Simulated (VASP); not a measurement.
# Shielding tensors and field gradients of AlHO2 (delta-AlOOH), part 3 of 3

What are the shielding tensors of AlHO2 (delta-AlOOH)? The cell has space group Pmn2_1. The start is a cell from a database of measured crystal structures.

VASP 6.6.1, plane waves and PAW; the level of theory is named at each step.

So far. Step 2 (Ground state): The cell has a gap of 5.98 eV on this mesh and a pressure of -4.2 GPa, which holds the misfit of the given cell and coordinates with this functional, and any error of cutoff, mesh and data sets. Forces of up to 0.24 eV/Å remain in these settings, with PBE data sets under LDA.

## (3) Shielding tensors (continued)

Level of this step: chemical shifts by linear response (GIPAW), LDA; plane waves and PAW (Al, O, H) (VASP).

OUTCAR, selected parts (step 3):

```text
 Found     60 irreducible k-points:

   k-points           NKPTS =     60   k-points in BZ     NKDIM =     60   number of bands    NBANDS=     24

   dimension x,y,z NGX =    24 NGY =   36 NGZ =   36
   dimension x,y,z NGXF=    48 NGYF=   72 NGZF=   72

   ENCUT  =  560.0 eV  41.16 Ry    6.42 a.u.   5.46  8.15  9.09*2*pi/ulx,y,z

   NELECT =      32.0000    total number of electrons

  Total       -1.1582556     -1.7949671     -1.5644600      0.0000000      0.0000000      0.0000000
  in kB      -32.9175227    -51.0128078    -44.4618165      0.0000000      0.0000000      0.0000000
  external PRESSURE =     -42.7973823 kB  Pullay stress =       0.0000000 kB

  energy-cutoff  :      560.00
  volume of cell :       56.38
      direct lattice vectors                 reciprocal lattice vectors
     2.832030000  0.000000000  0.000000000     0.353103604  0.000000000  0.000000000
     0.000000000  4.224170000  0.000000000     0.000000000  0.236732897  0.000000000
     0.000000000  0.000000000  4.712470000     0.000000000  0.000000000  0.212202942

 POSITION                                       TOTAL-FORCE (eV/Angst)
 -----------------------------------------------------------------------------------
      1.41602      1.16122      2.35623         0.000000     -0.209146     -0.123977
      0.00000      3.06295      0.00000         0.000000      0.209146     -0.123977
      1.41602      4.22079      4.01974         0.000000     -0.029254     -0.033299
      0.00000      0.00338      1.66350         0.000000      0.029254     -0.033299
      1.41602      2.10659      0.73515         0.000000     -0.199950      0.001328
      0.00000      2.11758      3.09138         0.000000      0.199950      0.001328
      1.41602      0.84399      4.63424         0.000000      0.167840      0.155948
      0.00000      3.38018      2.27801         0.000000     -0.167840      0.155948
 -----------------------------------------------------------------------------------
    total drift:                                0.000000      0.000000      0.000090

 Electric field gradients after diagonalization (V/A^2)
 (convention: |V_zz| > |V_xx| > |V_yy|)
----------------------------------------------------------------------
 ion       V_xx      V_yy      V_zz     asymmetry (V_yy - V_xx)/ V_zz
----------------------------------------------------------------------
   1      -9.834    -0.389    10.222       0.924
   2      -9.834    -0.389    10.222       0.924
   3     -35.042   -13.814    48.856       0.435
   4     -35.042   -13.814    48.856       0.435
   5      20.592     3.990   -24.582       0.675
   6      20.592     3.990   -24.582       0.675
   7      -9.650    -7.812    17.462       0.105
   8      -9.650    -7.812    17.462       0.105
----------------------------------------------------------------------

  ORBITAL MAGNETIC SUSCEPTIBILITY, excluding core contribution
 -------------------------------------------------------------
  Approximate magnetic susceptibility, pGv (10^-6 cm^3/mole)
     1        -38.415665          0.000000          0.000000
     2          0.000000        -40.224784          0.000000
     3          0.000000          0.000000        -38.936638
 -------------------------------------------------------------
  Approximate magnetic susceptibility, vGv (10^-6 cm^3/mole)
     1        -37.719932          0.000000          0.000000
     2          0.000000        -39.899674          0.000000
     3          0.000000          0.000000        -38.184047

  CSA tensor (J. Mason, Solid State Nucl. Magn. Reson. 2, 285 (1993))
  for chemical shielding  (including the isotropic core contribution)

  BDIR labels direction of applied magnetic field (i.e. B0)
  For BDIR==1, B0 along x-axis, etc.
  Induced field listed along cartesian directions for each BDIR
 ------------------------------------------------------------------------------------------
                 EXCLUDING G=0 CONTRIBUTION              INCLUDING G=0 CONTRIBUTION
 ------------------------------------------------------------------------------------------
  ion  BDIR            X           Y           Z                X           Y           Z
          (   iso_shield        span        skew ) (   iso_shield        span        skew )
 ------------------------------------------------------------------------------------------
    1     1     532.7379      0.0000      0.0000         543.7649      0.0000      0.0000
          2       0.0000    520.7245     -1.3306           0.0000    532.1979     -1.3306
          3       0.0000      1.8200    526.8309           0.0000      1.8200    537.9865
          (     526.7644     12.0232     -0.0190 ) (     537.9831     11.5773     -0.0036 )

    2     1     532.7379      0.0000      0.0000         543.7649      0.0000      0.0000
          2       0.0000    520.7245      1.3306           0.0000    532.1979      1.3306
          3       0.0000     -1.8200    526.8309           0.0000     -1.8200    537.9865
          (     526.7644     12.0232     -0.0190 ) (     537.9831     11.5773     -0.0036 )

    3     1     165.8188      0.0000      0.0000         176.8458      0.0000      0.0000
          2       0.0000    169.4035     -3.1221           0.0000    180.8769     -3.1221
          3       0.0000     -0.9212    162.9365           0.0000     -0.9212    174.0921
          (     166.0529      7.6270      0.0921 ) (     177.2716      7.8983      0.1617 )

    4     1     165.8188      0.0000      0.0000         176.8458      0.0000      0.0000
          2       0.0000    169.4035      3.1221           0.0000    180.8769      3.1221
          3       0.0000      0.9212    162.9365           0.0000      0.9212    174.0921
          (     166.0529      7.6270      0.0921 ) (     177.2716      7.8983      0.1617 )

    5     1     150.8066      0.0000      0.0000         161.8336      0.0000      0.0000
          2       0.0000    161.8266      7.9491           0.0000    173.3001      7.9491
          3       0.0000      4.2836    155.4362           0.0000      4.2836    166.5918
          (     156.0231     14.7255      0.8745 ) (     167.2418     15.0880      0.8493 )

    6     1     150.8066      0.0000      0.0000         161.8336      0.0000      0.0000
          2       0.0000    161.8266     -7.9491           0.0000    173.3001     -7.9491
          3       0.0000     -4.2836    155.4362           0.0000     -4.2836    166.5918
          (     156.0231     14.7255      0.8745 ) (     167.2418     15.0880      0.8493 )

    7     1      -4.9076      0.0000      0.0000           6.1194      0.0000      0.0000
          2       0.0000     18.3801     14.8981           0.0000     29.8536     14.8981
          3       0.0000     15.0169      6.7153           0.0000     15.0169     17.8709
          (       6.7292     33.5098      0.9164 ) (      17.9479     33.8557      0.9037 )

    8     1      -4.9076      0.0000      0.0000           6.1194      0.0000      0.0000
          2       0.0000     18.3801    -14.8981           0.0000     29.8536    -14.8981
          3       0.0000    -15.0169      6.7153           0.0000    -15.0169     17.8709
          (       6.7292     33.5098      0.9164 ) (      17.9479     33.8557      0.9037 )
 ------------------------------------------------------------------------------------------

[... 4 parts as in an earlier step ...]

[... 2 further parts left out ...]
```

The atoms bear forces, and field gradients depend strongly on their positions.

This step gave:

| Property | Result |
| --- | --- |
| free energy (TOTEN) | -57.4392 eV |
| Fermi energy | 4.895 eV |
| pressure | -4.280 GPa |
| gap on the k-mesh | 5.983 eV |
| least direct gap on the k-mesh | 5.983 eV |

Valence and core; the G = 0 term is that of a spherical sample. NMR shielding, by row:

```tsv
atom	isotropic shielding (ppm)	span (ppm)	skew	isotropic shielding without the G = 0 term (ppm)
Al1	538	11.58	-0.0036	526.8
Al2	538	11.58	-0.0036	526.8
O3	177.3	7.898	0.1617	166.1
O4	177.3	7.898	0.1617	166.1
O5	167.2	15.09	0.8493	156
O6	167.2	15.09	0.8493	156
H7	17.95	33.86	0.9037	6.729
H8	17.95	33.86	0.9037	6.729
```

Ordered as |Vzz| ≥ |Vxx| ≥ |Vyy|, the program's way. Electric field gradients, by row:

```tsv
atom	Vxx (V/Å²)	Vyy (V/Å²)	Vzz (V/Å²)	asymmetry
Al1	-9.834	-0.389	10.22	0.924
Al2	-9.834	-0.389	10.22	0.924
O3	-35.04	-13.81	48.86	0.435
O4	-35.04	-13.81	48.86	0.435
O5	20.59	3.99	-24.58	0.675
O6	20.59	3.99	-24.58	0.675
H7	-9.65	-7.812	17.46	0.105
H8	-9.65	-7.812	17.46	0.105
```

## (4) Outcome

```json
{
  "Al, isotropic shielding": "538 ppm",
  "O, isotropic shielding": "167.2, 177.3 ppm",
  "H, isotropic shielding": "17.9 ppm"
}
```

**Reading.** At LDA the isotropic shieldings are Al 538 ppm; O 167.2, 177.3 ppm; H 17.9 ppm. The widest tensor is that of H7, with a span (largest less smallest principal value) of 33.9 ppm. The largest field gradient is Vzz = 48.9 V/Å² at O3. Shifts were not obtained, since a shift is the shielding of a reference compound, computed alike, less these values; differences between sites of one element need no reference, and the more shielded site has the lower shift. The G = 0 term is the part set by the sample's shape, taken here for a sphere. No finer mesh was run, so convergence in it isn't shown. VASP's guide advises NLSPLINE for shieldings, which this input doesn't set; the effect wasn't tested. Where the functional isn't the one that the data sets were made with, the shieldings hold that mismatch too. The cell has space group Pmn2_1. The given cell is kept, although it stands at -4.3 GPa at LDA and ENCUT = 560 eV, which holds the mismatch of the given cell with this functional, any error of the entry itself and any basis-set error. The atoms weren't relaxed and carry forces of up to 0.24 eV/Å at LDA in the first shielding run, so the numbers belong to the given coordinates, and a relaxation would change them.

What the underlying runs cost (VASP, LDA, AlHO2, 8 atoms), all on 4 MPI ranks of AMD EPYC 7R43 (Zen 3), shared host:

| run | k-mesh | cutoff | wall time |
| --- | --- | --- | --- |
| SCF | 7×5×4 | 520 eV | 17 s |
| NMR shieldings and field gradients | 8×6×4 | 560 eV | 13 min |

[Lines on the potential files, build, host, timing and source positions are cut from VASP's logs without a mark.]

[Logs are printed without paths, hosts, clocks, repeated set-up lines and the standing remarks that a program may print on its own settings, such as how far it seeks lower states.]

[Hosts, paths, dates, database ids (printed as entryN), source tags and the programs' standing remarks are cut or masked in the printed files.]
